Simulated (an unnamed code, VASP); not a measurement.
# Cross-check of CsI between VASP and the unnamed code, part 2 of 2

One calculation is typed for both programs; each brings its own data sets and cutoff. How far apart do they land? The cell is taken from a series of VASP runs on this material, whose earlier steps may have relaxed, scaled or displaced it; both programs get it as it stands.

VASP 6.6.1 and the unnamed code.

So far. Step 2 (VASP: band structure, HSE06): The k-mesh is coarse for exact exchange; levels may shift by about 0.1 eV on a finer one.

### Step 3. The unnamed code: band structure, HSE06

Level of this step: the unnamed code beside VASP: Kohn-Sham DFT, plane waves, HSE06 (unnamed code).

The unnamed code runs on its default PAW (the set named soft_2) files.

The same cell, functional, mesh and smearing now go to the unnamed code, which takes its cutoff from its data sets.

input.yaml reads:

```yaml
crystal:
  lattice:
    - [4.5667, 0.0, 0.0]
    - [0.0, 4.5667, 0.0]
    - [0.0, 0.0, 4.5667]
  atoms:
    - { symbol: Cs, position: [0.0, 0.0, 0.0] }
    - { symbol: I, position: [0.5, 0.5, 0.5] }
hamiltonian:
  xc: { exchange: pbe, correlation: pbe, exx: { coeff: 0.25, omega: 0.2 } }
  pseudopotentials: { kind: paw }
kpoints:
  mp_grid: { grid: [3, 3, 3] }
  band_path:
    path:
      - [0.0, 0.0, 0.0]
      - [0.0, 0.27778, 0.0]
      - [0.0, 0.5, 0.0]
      - [0.33333, 0.5, 0.0]
      - [0.5, 0.5, 0.0]
      - [0.44444, 0.44444, 0.0]
      - [0.16667, 0.16667, 0.0]
      - [0.11111, 0.11111, 0.11111]
      - [0.38889, 0.38889, 0.38889]
      - [0.38889, 0.5, 0.38889]
      - [0.05556, 0.5, 0.05556]
      - [0.5, 0.5, 0.16667]
      - [0.5, 0.5, 0.5]
    npoints: 1
scf:
  occupations: { method: gaussian, width: 0.03 }
  n_extra_bands: 7
output:
  forces: true
  stress: true
  eigenvalues: true
```

The run is started by

```bash
$ dft run input.yaml --threads 4 --pin off --max-ram 9216MiB --backend cpu --events-out ev --progress --plain --runs-dir out
```

Numbers of over 12 decimals in the logs are rounded to 6 here.

The log of the run:

```text
Warning: output.stress: scf.convergence.dr2_threshold = 1e-7 eV (the SCF's general default) is looser than the 2e-10 eV advised for a printed stress (1e-10 eV for each atom of the cell: 2). What an SCF threshold leaves in a stress goes as its square root, and in the free energy as the threshold itself, and one threshold admits the most on a small cell: [figures from the program's tests cut] Set scf.convergence.dr2_threshold to 2e-10 eV or tighter. The threshold is an SCF's pass mark: one that does not reach it within its budget of iterations ends unconverged, or closes short of it on a stop that the run arms, and scf.convergence.dr2_threshold's page says what that costs each kind of run
Warning: output.stress: scf.exx.energy_threshold = 1e-6 eV is looser than the 2e-8 eV advised for a stress under a hybrid functional (1e-8 eV for each atom of the cell: 2). Every SCF of the exchange loop can meet its threshold on dr2 while the loop round them stops early: no threshold on dr2 bounds what that leaves in the stress. Set scf.exx.energy_threshold to 2e-8 eV or tighter. The threshold is the loop's pass mark: a loop that does not reach it within its budget of cycles ends unconverged, and scf.exx.energy_threshold's page has the law
scf.n_extra_bands = 7 over 13 filled bands (N_el = 26.0): the run solves 20 bands
Engine: dft, aarch64-unknown-linux-gnu
Pseudopotentials: kind: paw
Pseudopotential: Cs, paw, valence charge 9, recommended cutoff 420 eV (normal), Cs.paw
Pseudopotential: I, paw, valence charge 17, recommended cutoff 420 eV (normal), I.paw
Functional definition: unnamed
  parameter a_1 = 0.25
  parameter omega_1 = 0.2/angstrom
  exchange = pbe_x + (-a_1)*pbe_x_sr(omega_1) + a_1*exact_x_sr(omega_1)
  correlation = pbe_c
Crystal: 2 atoms, lattice volume = 95.237 Å³
Basis set: ecut = 420 eV, 1863 PW (Γ), exchange–correlation on 64×64×64 points (8 copies of the dense FFT grid, shifted against one another)
Bands: 20, of which v1, the nominal top of the filled ones, is band 13 counted from 1 (12 counted from 0)
Symmetry: 48 space group operations
Space group: Pm-3m (ITA 221), of the structure as read, at distance tolerance 4.6e-5 Å
k-points: 4 of 27
Non-local potential: Cs, projectors of the file, l = 0: 3, l = 1: 2, l = 2: 2, l = 3: 2
Non-local potential: I, projectors of the file, l = 0: 2, l = 1: 2, l = 2: 2, l = 3: 2
PAW form: soft (Blöchl's): semilocal exchange-correlation on the pseudo side does not see the compensation charge
PAW frozen core: Cs, regenerated for the run's functional, and the local potential with it (the file was generated under x = pbe(κ = 0.804, μ = 0.219515), c = pbe(β = 0.066725))
PAW frozen core: I, regenerated for the run's functional, and the local potential with it (the file was generated under x = pbe(κ = 0.804, μ = 0.219515), c = pbe(β = 0.066725))
PAW one-centre angular grid: Cs, 194 points (default); XC on 96 Gauss nodes
PAW one-centre angular grid: I, 590 points (default); XC on 96 Gauss nodes
Initial density: superposition of atomic densities (neutral atoms: chi_scale 0, normalization atom), corrected by the library's trained network
Initial wavefunctions: pseudopotential atomic-orbital guess
Functional: x = pbe(κ = 0.804, μ = 0.219515), c = pbe(β = 0.066725), warm-up for x = pbe(κ = 0.804, μ = 0.219515) + 0.25 (exact − pbe) at short range (hse, ω = 0.2 Å⁻¹), c = pbe(β = 0.066725)
SCF iter   1: F=—  HF=-13186.719409 eV  |F-HF|=—  |Δ(HF+E_count)|=         —  Δρ=4.11e-4  dr2=1.47e-4  ethr=1.77e-3  ⟨swp⟩=2.0  Hψ=597  notcnv=0
preconditioner: auto → none  [insulator: Δε(μ)=3.986 eV  Ē_g=11.823 eV  σ=0.030 eV  W_gap=1.00  n_scr=18 (ndim 8)  ℏωp=14.2 eV  f_vac=0.025  D(μ)=0.00/eV (n_scr^D=0)]
SCF iter   2: F=-13186.719910 eV  HF=-13186.719775 eV  |F-HF|=1.35e-4  |Δ(HF+E_count)|=   3.66e-4  Δρ=1.79e-4  dr2=1.51e-5  ethr=5.67e-7  ⟨swp⟩=5.2  Hψ=273  notcnv=0
SCF 1 stopped early in 2 iterations: F = -13186.719910 eV  dr2 = 1.51e-5
  greatest PAW one-centre occupation: 0.999 electrons in one spin orbital (limit 2), on the I atom at site 1 (counted from 0), in its partial waves of l = 2
Initial density: handed on by an earlier stage of this run
Initial wavefunctions: those handed on with the density
Functional: x = pbe(κ = 0.804, μ = 0.219515) + 0.25 (exact − pbe) at short range (hse, ω = 0.2 Å⁻¹), c = pbe(β = 0.066725)
Exchange kernel: α = 0.2500, screened, ω = 0.2000 Å⁻¹, Wigner–Seitz truncation, v(0) = 1085.4746 eV·Å³, q-mesh 3×3×3, nearest image of the exchange supercell L = 13.70 Å, pair-density grid 20×20×20, without the augmentation charges, whose exchange is taken in its separable form by FFT convolution over the k-point mesh (sized by the pseudopotential files, 30×30×30 at the most), smooth part of the exact exchange by density-matrix convolution
Frozen-core exchange: fock
SCF iter   1: F=—  HF=-13196.543326 eV  |F-HF|=—  |Δ(HF+E_count)|=         —  Δρ=1.39e-3  dr2=2.79e-3  ethr=5.80e-7  ⟨swp⟩=9.8  Hψ=458  notcnv=0
preconditioner: auto → none  [insulator: Δε(μ)=5.012 eV  Ē_g=13.292 eV  σ=0.030 eV  W_gap=1.00  n_scr=18 (ndim 8)  ℏωp=14.2 eV  f_vac=0.023  D(μ)=0.00/eV (n_scr^D=0)]
SCF iter   2: F=—  HF=-13196.542723 eV  |F-HF|=—  |Δ(HF+E_count)|=   6.03e-4  Δρ=6.22e-4  dr2=4.55e-4  ethr=5.80e-7  ⟨swp⟩=4.0  Hψ=217  notcnv=0
SCF iter   3: F=—  HF=-13196.544818 eV  |F-HF|=—  |Δ(HF+E_count)|=   2.10e-3  Δρ=2.96e-4  dr2=7.11e-5  ethr=5.80e-7  ⟨swp⟩=4.0  Hψ=207  notcnv=0
iter 4 solved again at ethr=1.87e-8 eV; its pass at ethr=2.53e-7 eV (dr2=4.85e-6 eV) is discarded
SCF iter   4: F=—  HF=-13196.544832 eV  |F-HF|=—  |Δ(HF+E_count)|=   1.36e-5  Δρ=9.65e-5  dr2=6.35e-6  ethr=1.87e-8  ⟨swp⟩=3.2  Hψ=290  notcnv=0
SCF iter   5: F=-13196.544851 eV  HF=-13196.544851 eV  |F-HF|=2.86e-7  |Δ(HF+E_count)|=   1.93e-5  Δρ=2.21e-5  dr2=3.01e-7  ethr=1.85e-8  ⟨swp⟩=4.0  Hψ=167  notcnv=0
SCF 2 stopped early in 5 iterations: F = -13196.544851 eV  dr2 = 3.01e-7
hybrid outer 1: dexx = +2.282e-3 eV, tail = 6.65e-6 eV
Exchange kernel: α = 0.2500, screened, ω = 0.2000 Å⁻¹, Wigner–Seitz truncation, v(0) = 1085.4746 eV·Å³, q-mesh 3×3×3, nearest image of the exchange supercell L = 13.70 Å, pair-density grid 20×20×20, without the augmentation charges, whose exchange is taken in its separable form by FFT convolution over the k-point mesh (sized by the pseudopotential files, 30×30×30 at the most), smooth part of the exact exchange by density-matrix convolution
Frozen-core exchange: fock
SCF iter   1: F=—  HF=-13196.544869 eV  |F-HF|=—  |Δ(HF+E_count)|=         —  Δρ=1.89e-5  dr2=4.20e-7  ethr=1.28e-7  ⟨swp⟩=5.2  Hψ=226  notcnv=0
preconditioner: auto → none  [insulator: Δε(μ)=5.005 eV  Ē_g=13.291 eV  σ=0.030 eV  W_gap=1.00  n_scr=18 (ndim 8)  ℏωp=14.2 eV  f_vac=0.027  D(μ)=0.00/eV (n_scr^D=0)]
SCF iter   2: F=—  HF=-13196.544869 eV  |F-HF|=—  |Δ(HF+E_count)|=   9.71e-8  Δρ=8.03e-6  dr2=3.49e-8  ethr=1.45e-9  ⟨swp⟩=3.8  Hψ=171  notcnv=0
SCF iter   3: F=-13196.544869 eV  HF=-13196.544869 eV  |F-HF|=3.32e-9  |Δ(HF+E_count)|=   5.76e-8  Δρ=1.88e-6  dr2=1.97e-9  ethr=1.07e-10  ⟨swp⟩=4.5  Hψ=206  notcnv=0  defer=1
SCF 3 converged in 3 iterations: F = -13196.544869 eV  dr2 = 1.97e-9
  Residual-converged pass: ⟨swp⟩=3.0  Hψ=167  notcnv=0  max |occ|·‖R‖ = 2.4e-6 eV (tolerance 2.4e-6 eV)  dr2=1.92e-9  dr2_onsite=2.00e-9  max |Δocc| = 0.0e0
hybrid outer 2: dexx = +9.159e-8 eV, tail = 1.07e-8 eV, Δε = 2.56e-3 eV (about 1.19e-4 eV left of the loop's levels)
NSCF: frozen V_eff on 13 k-points
hybrid SCF converged: 2 outer / 8 inner (+2 warm-up), last move |dexx| = 9.16e-8 eV, tail = 1.07e-8 eV
Stability not checked: this state was not tested for a lower state beside it, because the functional holds exact exchange (a hybrid, or Hartree-Fock), whose exchange loop this test does not read (fock_operator; see scf.lower_state_search)
Free energy (F): -13196.544869 eV
Frozen-core exchange: fock
Harris-Foulkes:  -13196.544869 eV  (|F-HF|=3.32e-9)
Internal energy: -13196.544869 eV  (E = F + TS)
E sigma→0 (E₀):  -13196.544869 eV
Fermi energy:    5.700799 eV
--- Per-component energies (eV) ---
  E_band       = -482.815202
  E_kinetic    = 331.645669
  E_local      = -2447.609323  (includes V_loc(G=0)·N_el)
  E_nonlocal   = -60.304960
  E_hartree    = 1218.767215
  E_xc         = -243.404571
  E_vxc        = -205.264293  (∫ρ·V_xc dr)
  E_exx        = -66.854026  (= α·E_x^exact, valence–valence)
  E_paw        = -9886.279555  (= ΣΔE_a)
  E_vpaw       = -405.110608  (= ΣTr[D̂ρ^β])
  E_aug_tail   = 0.000006  (compensation charges beyond the density's cutoff)
  E_ewald      = -2041.990108
  E_core_change = -0.515214  (= ΣΔE_core)
  E_smearing   = -0.000000  (= −TS)
  E_closure    = -0.000001  (closes the sum)
  Σ components = -13196.544869   (vs F -13196.544869, Δ=0.00e0)
--- Forces (eV/Å), atoms counted from 1 ---
  atom   1  Cs    -0.00000000    -0.00000000     0.00000000
  atom   2  I      0.00000000    -0.00000000     0.00000000
  max |Σ_I F_I| component: 3.42e-30 eV/Å
--- Stress (GPa, compression-positive) ---
        0.621051       0.000000       0.000000
        0.000000       0.621051       0.000000
       -0.000000       0.000000       0.621051
  P = ⅓ Tr σ = 0.6211 GPa (6.211 kbar)
--- Band table (eV) ---
  k-point 0: bands = [... 9 lower, -4.2483, 3.1983, 3.1983, 3.1983, 8.2031, 8.4578, 8.4578, 12.2840, ... 3 higher]
  k-point 1: bands = [... 9 lower, -4.1950, 1.9666, 3.0860, 3.0860, 9.1232, 9.9702, 10.4748, 11.8560, ... 3 higher]
  k-point 2: bands = [... 9 lower, -4.1589, 2.2314, 2.5245, 3.1909, 9.1065, 9.6773, 10.8075, 11.4752, ... 3 higher]
  k-point 3: bands = [... 9 lower, -4.4472, 2.2429, 2.2429, 2.4300, 10.0476, 10.7474, 10.7474, 11.5706, ... 3 higher]
```

Wall time 22 s (4 threads of Arm Neoverse V1, shared host); peak memory 0.79 GiB; 81 s of CPU time.

In the SCF lines HF is the Harris–Foulkes energy and dr2 the Hartree energy of the density residual, in eV; the loop may stop once dr2 is under the threshold and the program's other checks hold. Hψ counts applications of the Hamiltonian.

### Step 4. Side by side

Known differences besides the potentials themselves: exact exchange at q = 0 is treated differently, which shows on coarse meshes; VASP keeps PBE cores, the unnamed code makes them for the functional; the data sets hold 26 valence electrons in the unnamed code (default PAW (the set named soft_2) files) and 16 in VASP; the cutoff is 420 eV in the unnamed code and 350 eV in VASP; VASP takes a coarser grid for exact exchange (PRECFOCK = Fast). Total energies have different zeros and are not compared.

Both answers:

```tsv
quantity	unnamed code	VASP	difference
gap over the path points (eV)	4.912	4.891	+0.021
```

Levels at points of the path, from each program's valence-band top (eV; 4 filled, then empty):

```tsv
k (reciprocal lattice)	unnamed code	VASP
0.000 0.000 0.000	-7.54 -0.09 -0.09 -0.09 4.91 5.17 5.17	-7.55 -0.10 -0.10 -0.10 4.89 5.17 5.17
0.000 0.278 0.000	-7.50 -1.10 -0.18 -0.18 5.64 6.25 6.73	-7.51 -1.10 -0.19 -0.19 5.65 6.23 6.73
0.000 0.500 0.000	-7.47 -1.64 -0.24 -0.24 6.27 7.56 7.77	-7.48 -1.65 -0.25 -0.25 6.28 7.54 7.85
0.333 0.500 0.000	-7.44 -1.11 -0.78 -0.07 5.61 6.26 7.52	-7.45 -1.11 -0.78 -0.07 5.61 6.25 7.52
0.500 0.500 0.000	-7.43 -0.92 -0.92 0.00 5.24 5.97 7.20	-7.44 -0.93 -0.93 0.00 5.24 5.97 7.20
0.444 0.444 0.000	-7.43 -0.95 -0.91 -0.01 5.32 6.04 7.24	-7.44 -0.96 -0.91 -0.02 5.32 6.03 7.24
0.167 0.167 0.000	-7.51 -0.69 -0.37 -0.14 5.67 5.92 6.13	-7.52 -0.70 -0.37 -0.15 5.67 5.90 6.13
0.111 0.111 0.111	-7.49 -0.47 -0.25 -0.25 5.67 5.68 5.68	-7.50 -0.48 -0.25 -0.25 5.66 5.68 5.68
0.389 0.389 0.389	-7.78 -1.23 -1.23 -1.07 7.06 7.74 7.74	-7.79 -1.23 -1.23 -1.07 7.06 7.74 7.74
0.389 0.500 0.389	-7.76 -1.29 -1.27 -1.14 7.31 7.68 7.86	-7.77 -1.30 -1.28 -1.15 7.32 7.68 7.86
```

Among the levels compared at these points, filled levels agree within 12 meV and empty ones within 80 meV.

### Step 5. Outcome

```yaml
difference_in_gap_over_the_path_points_band_structure_hse06: 0.021 eV
```

**Reading.** The difference in gap over the path points is 0.021 eV (band structure, HSE06), within the 0.08 eV picked in this series as the mark of a large difference. Such differences can come from data sets, numerical settings and the points named under the comparisons, not from the functional's error against experiment.

[Lines on the potential files, build, host, timing and source positions are cut from VASP's logs without a mark.]

[Logs are printed without paths, hosts, clocks, repeated set-up lines and the standing remarks that a program may print on its own settings, such as how far it seeks lower states.]

[Hosts, paths, dates, database ids (printed as entryN), source tags and the programs' standing remarks are cut or masked in the printed files.]
